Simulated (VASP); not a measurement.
# Mg5Pd (P-62m) in VASP: a series of runs

Runs on Mg5Pd. Level: r2SCAN. Tasks: single point.

Everything below comes from runs of VASP 6.6.1. Logs are shortened: lines on timing, memory, paths and dates and some standing lists are left out, and cuts for length are marked.

### 1 The cell of the first run

Symmetry: P-62m, No. 189, hexagonal system. Conventional cell: a = 5.351 Å, b = 5.351 Å, c = 4.906 Å, α = 90.00°, β = 90.00°, γ = 120.00°. Within 3.8 Å of Mg (site symmetry m2m) lie 10 Mg at 2.90 to 3.19 Å and 2 Pd at 2.97 Å. Within 4.0 Å of Mg (site symmetry -6) lie 9 Mg at 3.07 to 3.09 Å and 3 Pd at 3.09 Å. Pd (site symmetry -62m) has 12 Mg at 2.97 to 3.09 Å within 3.9 Å.

### 2 Single point, r2SCAN

POSCAR reads:

```
Mg5Pd
1.0
    5.3508197786      0.0000000000      0.0000000000
   -2.6754098893      4.6339465013      0.0000000000
    0.0000000000      0.0000000000      4.9061423173
Mg Pd
5 1
Direct
    0.3130350000      0.0000000000      0.5000000000
    0.6869650000      0.6869650000      0.5000000000
    0.0000000000      0.3130350000      0.5000000000
    0.3333333333      0.6666666667      0.0000000000
    0.6666666667      0.3333333333      0.0000000000
    0.0000000000      0.0000000000      0.0000000000
```

INCAR.step1 reads:

```
PREC = Accurate
ENCUT = 520
ISMEAR = 1
SIGMA = 0.15
LREAL = False
LASPH = True
NELM = 60
NBANDS = 19
GGA = PE
ALGO = Normal
EDIFF = 1E-4
LWAVE = True
LCHARG = False
```

INCAR.step2 reads:

```
PREC = Accurate
ENCUT = 520
EDIFF = 1E-6
ISMEAR = 1
SIGMA = 0.15
LREAL = False
LASPH = True
NELM = 60
ALGO = Normal
ISIF = 2
LWAVE = False
LCHARG = False
METAGGA = R2SCAN
LMIXTAU = True
NBANDS = 19
ISTART = 1
```

KPOINTS reads:

```
regular mesh
0
Gamma
  5 5 5
```

Potentials or basis: VASP PAW PBE potentials, release 64 (Mg, Pd).

Started as:

```bash
$ cat potpaw_PBE.64/Mg/POTCAR potpaw_PBE.64/Pd/POTCAR > POTCAR
$ cp INCAR.step1 INCAR
$ mpirun -np 1 vasp_std > vasp.out
$ cp INCAR.step2 INCAR
$ mpirun -np 1 vasp_std > vasp.out
```

OUTCAR:

```text
PREC = Accurate
   ENCUT = 520
   EDIFF = 1E-6
   ISMEAR = 1
   LREAL = False
   LASPH = True
   NELM = 60
   ISIF = 2
   METAGGA = R2SCAN
   ISTART = 1

 ion  position               nearest neighbor table
   1  0.313  0.000  0.500-   3 2.90   2 2.90   6 2.97   6 2.97   4 3.07   4 3.07   5 3.07   5 3.07
                             3 3.19   2 3.19   3 3.19   2 3.19
   2  0.687  0.687  0.500-   1 2.90   3 2.90   6 2.97   6 2.97   4 3.07   4 3.07   5 3.07   5 3.07
                             1 3.19   3 3.19   3 3.19   1 3.19
   3  0.000  0.313  0.500-   1 2.90   2 2.90   6 2.97   6 2.97   5 3.07   5 3.07   4 3.07   4 3.07
                             1 3.19   2 3.19   2 3.19   1 3.19
   4  0.333  0.667  0.000-   2 3.07   2 3.07   1 3.07   1 3.07   3 3.07   3 3.07   6 3.09   5 3.09
                             6 3.09   5 3.09   5 3.09   6 3.09
   5  0.667  0.333  0.000-   3 3.07   3 3.07   1 3.07   1 3.07   2 3.07   2 3.07   6 3.09   4 3.09
                             6 3.09   4 3.09   4 3.09   6 3.09
   6  0.000  0.000  0.000-   1 2.97   1 2.97   3 2.97   2 2.97   2 2.97   3 2.97   5 3.09   4 3.09
                             5 3.09   4 3.09   5 3.09   4 3.09

  LATTYP: Found a hexagonal cell.
 ALAT       =     5.3508197786
 C/A-ratio  =     0.9168954516

  Lattice vectors:

 A1 = (   5.3508197786,   0.0000000000,   0.0000000000)
 A2 = (  -2.6754098893,   4.6339465013,   0.0000000000)
 A3 = (   0.0000000000,   0.0000000000,   4.9061423173)

Analysis of symmetry for initial positions (statically):
=====================================================================
 Subroutine PRICEL returns:
 Original cell was already a primitive cell.

 Routine SETGRP: Setting up the symmetry group for a
 hexagonal supercell.

 Subroutine GETGRP returns: Found 12 space group operations
 (whereof 12 operations were pure point group operations)
 out of a pool of 24 trial point group operations.

The static configuration has the point symmetry D_3h.

Analysis of symmetry for dynamics (positions and initial velocities):
=====================================================================
 Subroutine PRICEL returns:
 Original cell was already a primitive cell.

 Routine SETGRP: Setting up the symmetry group for a
 hexagonal supercell.

 Subroutine GETGRP returns: Found 12 space group operations
 (whereof 12 operations were pure point group operations)
 out of a pool of 24 trial point group operations.

The dynamic configuration has the point symmetry D_3h.

 Subroutine INISYM returns: Found 12 space group operations
 (whereof 12 operations are pure point group operations),
 and found     1 'primitive' translations

[... 99 lines left out ...]
   ISYM   =      2    0-nonsym 1-usesym 2-fastsym
   POTIM  = 0.5000    time-step for ionic-motion
   TEBEG  =    0.0;   TEEND  =   0.0 temperature during run
   PSTRESS=    0.0 pullay stress
   NELECT =      20.0000    total number of electrons
   NUPDOWN=      -1.0000    fix difference up-down
   EMIN   =  10.00;   EMAX   =-10.00  energy-range for DOS
   EFERMI =   0.00;   METHOD = LEGACY
   ISMEAR =     1;   SIGMA  =   0.15  broadening in eV -4-tet -1-fermi 0-gaus
   EFERMI_NEDOS =   21; number of points for ismear=-14 and -15
   IALGO  =     38    algorithm
   IMIX   =      4    mixing-type and parameters
     AMIX     =   0.40;   BMIX     =  1.00
     AMIX_MAG =   1.60;   BMIX_MAG =  1.00
  volume/ion in A,a.u.               =      20.27       136.82
  Fermi-wavevector in a.u.,A,eV,Ry     =   0.896839  1.694779 10.943433  0.804320
  Thomas-Fermi vector in A             =   2.019348
   LORBIT       =      0    0 simple, 1 ext, 2 COOP (PROOUT), +10 PAW based schemes
   METAGGA = R2SCAN    functional components
   LHFCALC =     F    Hartree Fock is set to
   AEXX    =    0.0000 exact exchange contribution
   IVDW    =     0    specifies the selected vdW correction
   LEPSILON=     F    determine dielectric tensor
   LRPA    =     F    only Hartree local field effects (RPA)
 non-spin polarized calculation
 Methfessel and Paxton  Order N= 1 SIGMA  =   0.15
  energy-cutoff  :      520.00
  volume of cell :      121.65
 maximum number of plane-waves:      3287
 NGX is ok and might be reduce to    40
   NGX = 19   NGY = 19   NGZ = 19

 number of electron      20.0000006 magnetization

 Free energy of the ion-electron system (eV)
  ---------------------------------------------------
  ext. energy  EPLUGINS =         0.00000000
  ---------------------------------------------------
  free energy    TOTEN  =       -45.09413432 eV

  energy without entropy =      -45.09385980  energy(sigma->0) =      -45.09404281

 E-fermi :   3.6349     XC(G=0):  -9.9158

 val. band max:        3.5938235014   @ k =   0.0000   0.0000   0.2000
 cond. band min:       3.6773507651   @ k =   0.4000   0.0000   0.0000
 fundamental gap:      0.0835272638
 Fermi energy:         3.6349265570

 k-point     1 :       0.0000    0.0000    0.0000
  band No.  band energies     occupation
      1      -3.8862      2.00000
      2       0.0841      2.00000
      3       0.5024      2.00000
      4       0.5024      2.00000
      5       0.9088      2.00000
      6       0.9088      2.00000
[... 307 lines left out ...]
      6       0.8268      2.00000
[... 11 lines left out ...]
     18      10.8972      0.00000
     19      11.1114      0.00000

------------------------ aborting loop because EDIFF is reached ----------------------------------------

  FORCE on cell =-STRESS in cart. coord.  units (eV):
  Direction    XX          YY          ZZ          XY          YZ          ZX
  --------------------------------------------------------------------------------------
  -------------------------------------------------------------------------------------
  Total       -1.7474574     -1.7474579     -2.0681381      0.0000000      0.0000000     -0.0000000
  in kB      -23.0147198    -23.0147262    -27.2382152      0.0000000      0.0000000     -0.0000000
  external PRESSURE =     -24.4225537 kB  Pullay stress =       0.0000000 kB

 VOLUME and BASIS-vectors are now :
 -----------------------------------------------------------------------------
  energy-cutoff  :      520.00
  volume of cell :      121.65
      direct lattice vectors                 reciprocal lattice vectors
     5.350819779  0.000000000  0.000000000     0.186887251  0.107899390  0.000000000
    -2.675409889  4.633946501  0.000000000     0.000000000  0.215798780  0.000000000
     0.000000000  0.000000000  4.906142317     0.000000000  0.000000000  0.203826130

 POSITION                                       TOTAL-FORCE (eV/Angst)
 -----------------------------------------------------------------------------------
      1.67499      0.00000      2.45307         0.020177     -0.000000      0.000000
      1.83791      3.18336      2.45307        -0.010089     -0.017474      0.000000
     -0.83750      1.45059      2.45307        -0.010089      0.017474      0.000000
     -0.00000      3.08930      0.00000        -0.000000      0.000000      0.000000
      2.67541      1.54465      0.00000        -0.000000      0.000000      0.000000
      0.00000      0.00000      0.00000        -0.000000      0.000000      0.000000
 -----------------------------------------------------------------------------------
    total drift:                               -0.000008     -0.000013     -0.000001

  FREE ENERGIE OF THE ION-ELECTRON SYSTEM (eV)
  ---------------------------------------------------
  free  energy   TOTEN  =       -45.0941343162 eV

  energy  without entropy=      -45.0938597992  energy(sigma->0) =      -45.09404281
```

Run time: 2.2 min. Hardware: 1 thread of Intel Xeon Platinum 8259CL at 2.50GHz (Skylake/Cascade Lake), shared host; peak memory 0.25 GiB.

Results:

| Quantity | Value |
| --- | --- |
| Free energy | -45.0941 eV |
| Pressure | -2.4 GPa |
| Largest force | 0.020 eV/Å |
| Band gap on the k mesh | zero (band 10 reaches 4.56 eV, above the bottom of band 11 at 2.47 eV) |

Forces in eV/Å, atoms in the order of the input:
```
Mg   0.020  0.000  0.000
Mg  -0.010 -0.017  0.000
Mg  -0.010  0.017  0.000
Mg   0.000  0.000  0.000
Mg   0.000  0.000  0.000
Pd   0.000  0.000  0.000
```

Levels at points of the mesh, in eV from the Fermi level:
```tsv
k point	band 6	band 7	band 8	band 9	band 10	band 11	band 12	band 13	band 14	band 15
(0.00, 0.00, 0.00)	-2.73	-1.36	-0.31	-0.25	-0.10	-0.10	0.83	0.83	1.40	5.20
```

Caveat: the PAW data sets were made with another functional, which shifts forces and pressure a little.

### 3 Single point, r2SCAN

This run uses another cell than the first one, of 20.79 Å³/atom, 1.025 times its volume.

Changes to POSCAR since step 2:

```diff
@@ -2,5 +2,5 @@
 1.0
-    5.3508197786      0.0000000000      0.0000000000
-   -2.6754098893      4.6339465013      0.0000000000
-    0.0000000000      0.0000000000      4.9061423173
+    5.3955985950      0.0000000000      0.0000000000
+   -2.6977992975      4.6727260992      0.0000000000
+    0.0000000000      0.0000000000      4.9471998104
 Mg Pd
```

Changes to INCAR.step1 since step 2:

```diff
@@ -6,3 +6,3 @@
 LASPH = True
-NELM = 60
+NELM = 100
 NBANDS = 19
```

INCAR.step2 reads:

```
PREC = Accurate
ENCUT = 520
EDIFF = 1E-6
ISMEAR = 1
SIGMA = 0.15
LREAL = False
LASPH = True
NELM = 100
ALGO = Normal
ISIF = 2
LWAVE = False
LCHARG = True
METAGGA = R2SCAN
LMIXTAU = True
LELF = True
LVHAR = True
NBANDS = 19
ISTART = 1
```

KPOINTS is that of step 2.

Potentials or basis: VASP PAW PBE potentials, release 64 (Mg, Pd).

Started as:

```bash
$ cat potpaw_PBE.64/Mg/POTCAR potpaw_PBE.64/Pd/POTCAR > POTCAR
$ cp INCAR.step1 INCAR
$ mpirun -np 1 vasp_std > vasp.out
$ cp INCAR.step2 INCAR
$ mpirun -np 1 vasp_std > vasp.out
```

Wall time 2.6 min (1 thread of Intel Xeon Platinum 8259CL at 2.50GHz (Skylake/Cascade Lake), shared host); peak memory 0.27 GiB.

It converged, with:

- Free energy: -45.0366 eV
- Pressure: -3.5 GPa
- Band gap on the k mesh: zero (band 10 reaches 4.40 eV, above the bottom of band 11 at 2.33 eV)

Stress tensor (GPa, compression positive):
```
-3.37  0.00  0.00
 0.00 -3.37  0.00
 0.00  0.00 -3.90
```

Levels at points of the mesh, in eV from the Fermi level:
| k point | band 6 | band 7 | band 8 | band 9 | band 10 | band 11 | band 12 | band 13 | band 14 | band 15 |
| --- | --- | --- | --- | --- | --- | --- | --- | --- | --- | --- |
| (0.00, 0.00, 0.00) | -2.66 | -1.33 | -0.30 | -0.25 | -0.09 | -0.09 | 0.79 | 0.79 | 1.33 | 5.12 |

Caveat: the PAW data sets were made with another functional, which shifts forces and pressure a little.
